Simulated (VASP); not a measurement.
# TiO2 (Pnma) in VASP: notebook

The runs below take TiO2 through single point, with LDA, LDA+U.

All numbers are computed with VASP 6.6.1; they aren't measurements. Logs are shortened: lines on timing, memory, paths and dates and some standing lists are left out, and cuts for length are marked.

## (1) The cell of the first run

Symmetry: Pnma, No. 62, orthorhombic system. Conventional cell: a = 5.987 Å, b = 3.773 Å, c = 9.073 Å, α = 90.00°, β = 90.00°, γ = 90.00°. Ti (site symmetry m) has 5 O at 1.79 to 2.00 Å within 2.4 Å. O (site symmetry m) has 3 Ti at 1.96 to 2.00 Å and 2 O at 2.44 Å within 2.6 Å. O (site symmetry m) has 2 Ti at 1.79 to 1.85 Å within 2.4 Å.

## (2) Single point, LDA

Input file INCAR:

```
SYSTEM = TiO2
ALGO = Normal
EDIFF = 1E-7
ENCUT = 520
GGA = CA
ISIF = 2
ISMEAR = 0
LASPH = .TRUE.
LCHARG = .FALSE.
LREAL = .FALSE.
LUSENCCL = .FALSE.
LWAVE = .FALSE.
NBANDS = 60
NELM = 60
PREC = Accurate
SIGMA = 0.01
```

Input file KPOINTS:

```
k-points
0
G
  2 4 2
  0 0 0
```

Input file POSCAR:

```
TiO2
1.0
    5.9868347700      0.0000000000      0.0000000000
    0.0000000000      3.7729930300      0.0000000000
    0.0000000000      0.0000000000      9.0731507100
Ti O
4 8
Direct
    0.4878731900      0.2500000000      0.8641472800
    0.5121268100      0.7500000000      0.1358527200
    0.9878731900      0.2500000000      0.6358527200
    0.0121268100      0.7500000000      0.3641472800
    0.4623183100      0.7500000000      0.9183178000
    0.7361008000      0.2500000000      0.7545325600
    0.2638992000      0.7500000000      0.2454674400
    0.5376816900      0.2500000000      0.0816822000
    0.9623183100      0.7500000000      0.5816822000
    0.2361008000      0.2500000000      0.7454674400
    0.7638992000      0.7500000000      0.2545325600
    0.0376816900      0.2500000000      0.4183178000
```

Potentials or basis: VASP PAW LDA potentials, release 64 (Ti_sv, O).

Run with:

```
$ cat potpaw_LDA.64/Ti_sv/POTCAR potpaw_LDA.64/O/POTCAR > POTCAR
$ mpirun -np 1 vasp_std > vasp.out
```

OUTCAR:

```text
SYSTEM = TiO2
   EDIFF = 1E-7
   ENCUT = 520
   GGA = CA
   ISIF = 2
   ISMEAR = 0
   LASPH = .TRUE.
   LREAL = .FALSE.
   NELM = 60
   PREC = Accurate

 ion  position               nearest neighbor table
   1  0.488  0.250  0.864-   6 1.79  10 1.85   5 1.96   5 1.96   8 2.00
   2  0.512  0.750  0.136-   7 1.79  11 1.85   8 1.96   8 1.96   5 2.00
   3  0.988  0.250  0.636-  10 1.79   6 1.85   9 1.96   9 1.96  12 2.00
   4  0.012  0.750  0.364-  11 1.79   7 1.85  12 1.96  12 1.96   9 2.00
   5  0.462  0.750  0.918-   1 1.96   1 1.96   2 2.00
   6  0.736  0.250  0.755-   1 1.79   3 1.85
   7  0.264  0.750  0.245-   2 1.79   4 1.85
   8  0.538  0.250  0.082-   2 1.96   2 1.96   1 2.00
   9  0.962  0.750  0.582-   3 1.96   3 1.96   4 2.00
  10  0.236  0.250  0.745-   3 1.79   1 1.85
  11  0.764  0.750  0.255-   4 1.79   2 1.85
  12  0.038  0.250  0.418-   4 1.96   4 1.96   3 2.00

  LATTYP: Found a simple orthorhombic cell.
 ALAT       =     3.7729930300
 B/A-ratio  =     1.5867600927
 C/A-ratio  =     2.4047621180

  Lattice vectors:

 A1 = (   0.0000000000,  -3.7729930300,   0.0000000000)
 A2 = (   5.9868347700,   0.0000000000,   0.0000000000)
 A3 = (   0.0000000000,   0.0000000000,   9.0731507100)

Analysis of symmetry for initial positions (statically):
=====================================================================
 Subroutine PRICEL returns:
 Original cell was already a primitive cell.

 Routine SETGRP: Setting up the symmetry group for a
 simple orthorhombic supercell.

 Subroutine GETGRP returns: Found  8 space group operations
 (whereof  2 operations were pure point group operations)
 out of a pool of  8 trial point group operations.

The static configuration has the point symmetry S_2 .
 The point group associated with its full space group is D_2h.

Analysis of symmetry for dynamics (positions and initial velocities):
=====================================================================
 Subroutine PRICEL returns:
 Original cell was already a primitive cell.

 Routine SETGRP: Setting up the symmetry group for a
 simple orthorhombic supercell.

 Subroutine GETGRP returns: Found  8 space group operations
 (whereof  2 operations were pure point group operations)
 out of a pool of  8 trial point group operations.

The dynamic configuration has the point symmetry S_2 .
 The point group associated with its full space group is D_2h.

 Subroutine INISYM returns: Found  8 space group operations
 (whereof  2 operations are pure point group operations),
 and found     1 'primitive' translations

----------------------------------------------------------------------------------------

                                     Primitive cell

  volume of cell :     204.9469

  direct lattice vectors                    reciprocal lattice vectors
     5.986834770  0.000000000  0.000000000     0.167033172  0.000000000  0.000000000
     0.000000000  3.772993030  0.000000000     0.000000000  0.265041571  0.000000000
     0.000000000  0.000000000  9.073150710     0.000000000  0.000000000  0.110215297

  length of vectors
     5.986834770  3.772993030  9.073150710     0.167033172  0.265041571  0.110215297

  position of ions in fractional coordinates (direct lattice)
     0.487873190  0.250000000  0.864147280
     0.512126810  0.750000000  0.135852720
     0.987873190  0.250000000  0.635852720
     0.012126810  0.750000000  0.364147280
     0.462318310  0.750000000  0.918317800
     0.736100800  0.250000000  0.754532560
     0.263899200  0.750000000  0.245467440
     0.537681690  0.250000000  0.081682200
     0.962318310  0.750000000  0.581682200
     0.236100800  0.250000000  0.745467440
     0.763899200  0.750000000  0.254532560
     0.037681690  0.250000000  0.418317800

  ion indices of the primitive-cell ions
   primitive index   ion index
                 1           1
                 2           2
                 3           3
                 4           4
                 5           5
                 6           6
                 7           7
                 8           8
                 9           9
                10          10
                11          11
                12          12

----------------------------------------------------------------------------------------

 KPOINTS: k-points

Automatic generation of k-mesh.
 Grid dimensions read from file:
 generate k-points for:    2    4    2

 Generating k-lattice:

  Cartesian coordinates                     Fractional coordinates (reciprocal lattice)
     0.083516586  0.000000000  0.000000000     0.500000000  0.000000000  0.000000000
     0.000000000  0.066260393  0.000000000     0.000000000  0.250000000  0.000000000
     0.000000000  0.000000000  0.055107648     0.000000000  0.000000000  0.500000000

  Length of vectors
     0.083516586  0.066260393  0.055107648

  Shift w.r.t. Gamma in fractional coordinates (k-lattice)
     0.000000000  0.000000000  0.000000000

 Subroutine IBZKPT returns following result:
 ===========================================

 Found     12 irreducible k-points:

 Following reciprocal coordinates:
            Coordinates               Weight
  0.000000  0.000000  0.000000      1.000000
  0.500000  0.000000  0.000000      1.000000
  0.000000  0.250000  0.000000      2.000000
  0.500000  0.250000  0.000000      2.000000
  0.000000  0.500000  0.000000      1.000000
  0.500000  0.500000  0.000000      1.000000
  0.000000  0.000000  0.500000      1.000000
  0.500000  0.000000  0.500000      1.000000
  0.000000  0.250000  0.500000      2.000000
  0.500000  0.250000  0.500000      2.000000
  0.000000  0.500000  0.500000      1.000000
  0.500000  0.500000  0.500000      1.000000
   k-points           NKPTS =     12   k-points in BZ     NKDIM =     12   number of bands    NBANDS=     60
   number of dos      NEDOS =    301   number of ions     NIONS =     12
   total plane-waves  NPLWV =  94080
   dimension x,y,z NGX =    48 NGY =   28 NGZ =   70
   dimension x,y,z NGXF=    96 NGYF=   56 NGZF=  140
   ions per type =               4   8
   NGX,Y,Z   is equivalent  to a cutoff of  13.33, 12.34, 12.83 a.u.
   NGXF,Y,Z  is equivalent  to a cutoff of  26.66, 24.67, 25.65 a.u.
 SYSTEM =  TiO2
   PREC   = accura    normal or accurate (medium, high low for compatibility)
   ISTART =      0    job   : 0-new  1-cont  2-samecut
   ICHARG =      2    charge: 1-file 2-atom 10-const
   ISPIN  =      1    spin polarized calculation?
   LNONCOLLINEAR =      F non collinear calculations
   LSORBIT =      F    spin-orbit coupling
   LASPH  =      T    aspherical Exc in radial PAW
   ENCUT  =  520.0 eV  38.22 Ry    6.18 a.u.  11.13  7.02 16.87*2*pi/ulx,y,z
   NELM   =     60;   NELMIN=  2; NELMDL= -5     # of ELM steps
   EDIFF  = 0.1E-06   stopping-criterion for ELM
   LREAL  =      F    real-space projection
   EDIFFG = 0.1E-05   stopping-criterion for IOM
   NSW    =      0    number of steps for IOM
   IBRION =     -1    ionic relax: 0-MD 1-quasi-New 2-CG
   NFREE  =      0    steps in history (QN), initial steepest desc. (CG)
   ISIF   =      2    stress and relaxation
   ISYM   =      2    0-nonsym 1-usesym 2-fastsym
   POTIM  = 0.5000    time-step for ionic-motion
   TEBEG  =    0.0;   TEEND  =   0.0 temperature during run
   PSTRESS=    0.0 pullay stress
   NELECT =      96.0000    total number of electrons
   NUPDOWN=      -1.0000    fix difference up-down
   EMIN   =  10.00;   EMAX   =-10.00  energy-range for DOS
   EFERMI =   0.00;   METHOD = LEGACY
   ISMEAR =     0;   SIGMA  =   0.01  broadening in eV -4-tet -1-fermi 0-gaus
   EFERMI_NEDOS =   21; number of points for ismear=-14 and -15
   IALGO  =     38    algorithm
   IMIX   =      4    mixing-type and parameters
     AMIX     =   0.40;   BMIX     =  1.00
     AMIX_MAG =   1.60;   BMIX_MAG =  1.00
  volume/ion in A,a.u.               =      17.08       115.25
  Fermi-wavevector in a.u.,A,eV,Ry     =   1.271408  2.402612 21.993506  1.616477
  Thomas-Fermi vector in A             =   2.404342
   LORBIT       =      0    0 simple, 1 ext, 2 COOP (PROOUT), +10 PAW based schemes
   GGA     = CA    functional components
   LHFCALC =     F    Hartree Fock is set to
   AEXX    =    0.0000 exact exchange contribution
   IVDW    =     0    specifies the selected vdW correction
   LEPSILON=     F    determine dielectric tensor
   LRPA    =     F    only Hartree local field effects (RPA)
 non-spin polarized calculation
 Gauss-broadening in eV      SIGMA  =   0.01
  energy-cutoff  :      520.00
  volume of cell :      204.95
 maximum number of plane-waves:      5554
 NGX is ok and might be reduce to    48
   NGX = 23   NGY = 15   NGZ = 33

 number of electron      95.9999975 magnetization

 Free energy of the ion-electron system (eV)
  ---------------------------------------------------
  ext. energy  EPLUGINS =         0.00000000
  ---------------------------------------------------
  free energy    TOTEN  =      -116.20279529 eV

  energy without entropy =     -116.20279529  energy(sigma->0) =     -116.20279529

 E-fermi :  -0.5351     XC(G=0):  -8.7614

 val. band max:       -0.6019239542   @ k =   0.0000   0.5000   0.5000
 cond. band min:       2.2661155005   @ k =   0.0000   0.0000   0.0000
 fundamental gap:      2.8680394547
 Fermi energy:        -0.5351366620

 k-point     1 :       0.0000    0.0000    0.0000
  band No.  band energies     occupation
      1     -55.7382      2.00000
      2     -55.7338      2.00000
      3     -55.7126      2.00000
      4     -55.7082      2.00000
      5     -32.5508      2.00000
      6     -32.5411      2.00000
[... 52 lines left out ...]
     59       4.4040      0.00000
     60       4.7466      0.00000

 k-point     2 :       0.5000    0.0000    0.0000
  band No.  band energies     occupation
      1     -55.7360      2.00000
      2     -55.7360      2.00000
      3     -55.7104      2.00000
      4     -55.7104      2.00000
      5     -32.5516      2.00000
      6     -32.5516      2.00000
[... 627 lines left out ...]
      4     -55.7207      2.00000
      5     -32.5357      2.00000
      6     -32.5357      2.00000
[... 52 lines left out ...]
     59       4.5868      0.00000
     60       4.6118      0.00000

------------------------ aborting loop because EDIFF is reached ----------------------------------------

  FORCE on cell =-STRESS in cart. coord.  units (eV):
  Direction    XX          YY          ZZ          XY          YZ          ZX
  --------------------------------------------------------------------------------------
  -------------------------------------------------------------------------------------
  Total       -7.5146997     -9.5249590     -8.6213916      0.0000000      0.0000000      0.0000000
  in kB      -58.7463394    -74.4615889    -67.3979298      0.0000000      0.0000000      0.0000000
  external PRESSURE =     -66.8686194 kB  Pullay stress =       0.0000000 kB

 VOLUME and BASIS-vectors are now :
 -----------------------------------------------------------------------------
  energy-cutoff  :      520.00
  volume of cell :      204.95
      direct lattice vectors                 reciprocal lattice vectors
     5.986834770  0.000000000  0.000000000     0.167033172  0.000000000  0.000000000
     0.000000000  3.772993030  0.000000000     0.000000000  0.265041571  0.000000000
     0.000000000  0.000000000  9.073150710     0.000000000  0.000000000  0.110215297

 POSITION                                       TOTAL-FORCE (eV/Angst)
 -----------------------------------------------------------------------------------
      2.92082      0.94325      7.84054         0.043366     -0.000000      0.042412
      3.06602      2.82974      1.23261        -0.043366      0.000000     -0.042412
      5.91423      0.94325      5.76919         0.043366      0.000000     -0.042412
      0.07260      2.82974      3.30396        -0.043366      0.000000      0.042412
      2.76782      2.82974      8.33204         0.148156     -0.000000      0.184159
      4.40691      0.94325      6.84599        -0.040764      0.000000      0.004766
      1.57992      2.82974      2.22716         0.040764      0.000000     -0.004766
      3.21901      0.94325      0.74111        -0.148156      0.000000     -0.184159
      5.76124      2.82974      5.27769         0.148156     -0.000000     -0.184159
      1.41350      0.94325      6.76374        -0.040764     -0.000000     -0.004766
      4.57334      2.82974      2.30941         0.040764      0.000000      0.004766
      0.22559      0.94325      3.79546        -0.148156     -0.000000      0.184159
 -----------------------------------------------------------------------------------
    total drift:                                0.000000      0.000000      0.000000

  FREE ENERGIE OF THE ION-ELECTRON SYSTEM (eV)
  ---------------------------------------------------
  free  energy   TOTEN  =      -116.2027952898 eV

  energy  without entropy=     -116.2027952898  energy(sigma->0) =     -116.20279529
```

Run time: 74 s. Hardware: 1 × NVIDIA H100 80GB with 1 thread of Intel Xeon Platinum 8481C at 2.70GHz (Sapphire Rapids), shared host; peak memory 1.3 GiB.

Results:

* Free energy: -116.2028 eV
* Pressure: -6.7 GPa
* Largest force: 0.236 eV/Å
* Band gap on the k mesh: 2.87 eV (least direct gap 3.06 eV)

Forces in eV/Å, atoms in the order of the input:
```
Ti   0.043  0.000  0.042
Ti  -0.043  0.000 -0.042
Ti   0.043  0.000 -0.042
Ti  -0.043  0.000  0.042
O    0.148  0.000  0.184
O   -0.041  0.000  0.005
O    0.041  0.000 -0.005
O   -0.148  0.000 -0.184
O    0.148  0.000 -0.184
O   -0.041  0.000 -0.005
O    0.041  0.000  0.005
O   -0.148  0.000  0.184
```

Caveat: the k points lie up to 0.52 Å⁻¹ apart. A k mesh can miss the band edges.

## (3) Single point, LDA+U

Input file INCAR:

```
  PREC = Accurate
  ENCUT = 520
  EDIFF = 1E-7
  ISMEAR = 0
  SIGMA = 0.01
  LREAL = False
  LASPH = True
  NELM = 150
  ALGO = Normal
  ISIF = 2
  LWAVE = False
  LCHARG = False
  LMAXMIX = 4
  LDAU = True
  LDAUTYPE = 2
  LDAUL = 2 -1
  LDAUU = 1 0
  LDAUJ = 0 0
  LDAUPRINT = 1
  GGA = CA
  NBANDS = 60
  LUSENCCL = False
```

Input file KPOINTS:

```
Automatic mesh
0
Gamma
  2 4 2
```

POSCAR is that of step 2.

Potentials or basis: VASP PAW LDA potentials, release 64 (Ti_sv, O).

Run with:

```
$ cat potpaw_LDA.64/Ti_sv/POTCAR potpaw_LDA.64/O/POTCAR > POTCAR
$ mpirun -np 1 vasp_std > vasp.out
```

It took 55 s on 1 × NVIDIA H100 80GB with 1 thread of Intel Xeon Platinum 8481C at 2.70GHz (Sapphire Rapids), shared host; peak memory 1.3 GiB.

Results (log left out):

```
Free energy            : -113.2065 eV
Pressure               : -5.4 GPa
Largest force          : 0.199 eV/Å
Band gap on the k mesh : 2.99 eV (least direct gap 3.19 eV)
```

Forces in eV/Å, atoms in the order of the input:
```
Ti  -0.013  0.000  0.123
Ti   0.013  0.000 -0.123
Ti  -0.013  0.000 -0.123
Ti   0.013  0.000  0.123
O    0.127  0.000  0.154
O    0.009  0.000 -0.019
O   -0.009  0.000  0.019
O   -0.127  0.000 -0.154
O    0.127  0.000 -0.154
O    0.009  0.000  0.019
O   -0.009  0.000 -0.019
O   -0.127  0.000  0.154
```

Stress tensor (GPa, compression positive):
```
-4.48  0.00  0.00
 0.00 -6.20  0.00
 0.00  0.00 -5.53
```

Levels at points of the mesh, in eV from the valence-band top:
| k point | band 44 | band 45 | band 46 | band 47 | band 48 | band 49 | band 50 | band 51 | band 52 | band 53 |
| --- | --- | --- | --- | --- | --- | --- | --- | --- | --- | --- |
| (0.00, 0.00, 0.00) | -0.73 | -0.48 | -0.46 | -0.21 | -0.19 | 2.99 | 3.11 | 3.56 | 3.81 | 3.95 |
| (0.50, 0.00, 0.00) | -0.82 | -0.55 | -0.55 | -0.39 | -0.39 | 3.51 | 3.51 | 3.53 | 3.53 | 4.79 |
| (0.00, 0.50, 0.00) | -0.72 | -0.48 | -0.48 | -0.12 | -0.12 | 3.51 | 3.51 | 3.53 | 3.53 | 4.19 |
| (0.50, 0.50, 0.00) | -1.20 | -0.39 | -0.39 | -0.39 | -0.39 | 3.77 | 3.77 | 3.77 | 3.77 | 4.71 |
| (0.00, 0.00, 0.50) | -0.63 | -0.58 | -0.58 | -0.18 | -0.18 | 3.05 | 3.05 | 3.67 | 3.67 | 4.08 |
| (0.50, 0.00, 0.50) | -0.71 | -0.55 | -0.55 | -0.40 | -0.40 | 3.44 | 3.44 | 3.61 | 3.61 | 4.89 |
| (0.00, 0.50, 0.50) | -0.61 | -0.57 | -0.57 | 0.00 | 0.00 | 3.23 | 3.23 | 3.80 | 3.80 | 4.14 |
| (0.50, 0.50, 0.50) | -1.52 | -0.22 | -0.22 | -0.22 | -0.22 | 3.70 | 3.70 | 3.70 | 3.70 | 4.75 |

Eigenvalues of the final occupation matrices:
```csv
site,spin,trace,eigenvalues
site 1 d,1,0.93,0.11 0.14 0.19 0.24 0.25
site 1 d,2,0.93,0.11 0.14 0.19 0.24 0.25
site 2 d,1,0.93,0.11 0.14 0.19 0.24 0.25
site 2 d,2,0.93,0.11 0.14 0.19 0.24 0.25
site 3 d,1,0.93,0.11 0.14 0.19 0.24 0.25
site 3 d,2,0.93,0.11 0.14 0.19 0.24 0.25
site 4 d,1,0.93,0.11 0.14 0.19 0.24 0.25
site 4 d,2,0.93,0.11 0.14 0.19 0.24 0.25
```

Caveat: the k points lie up to 0.52 Å⁻¹ apart.

(Part 1 of 2 ends here.)
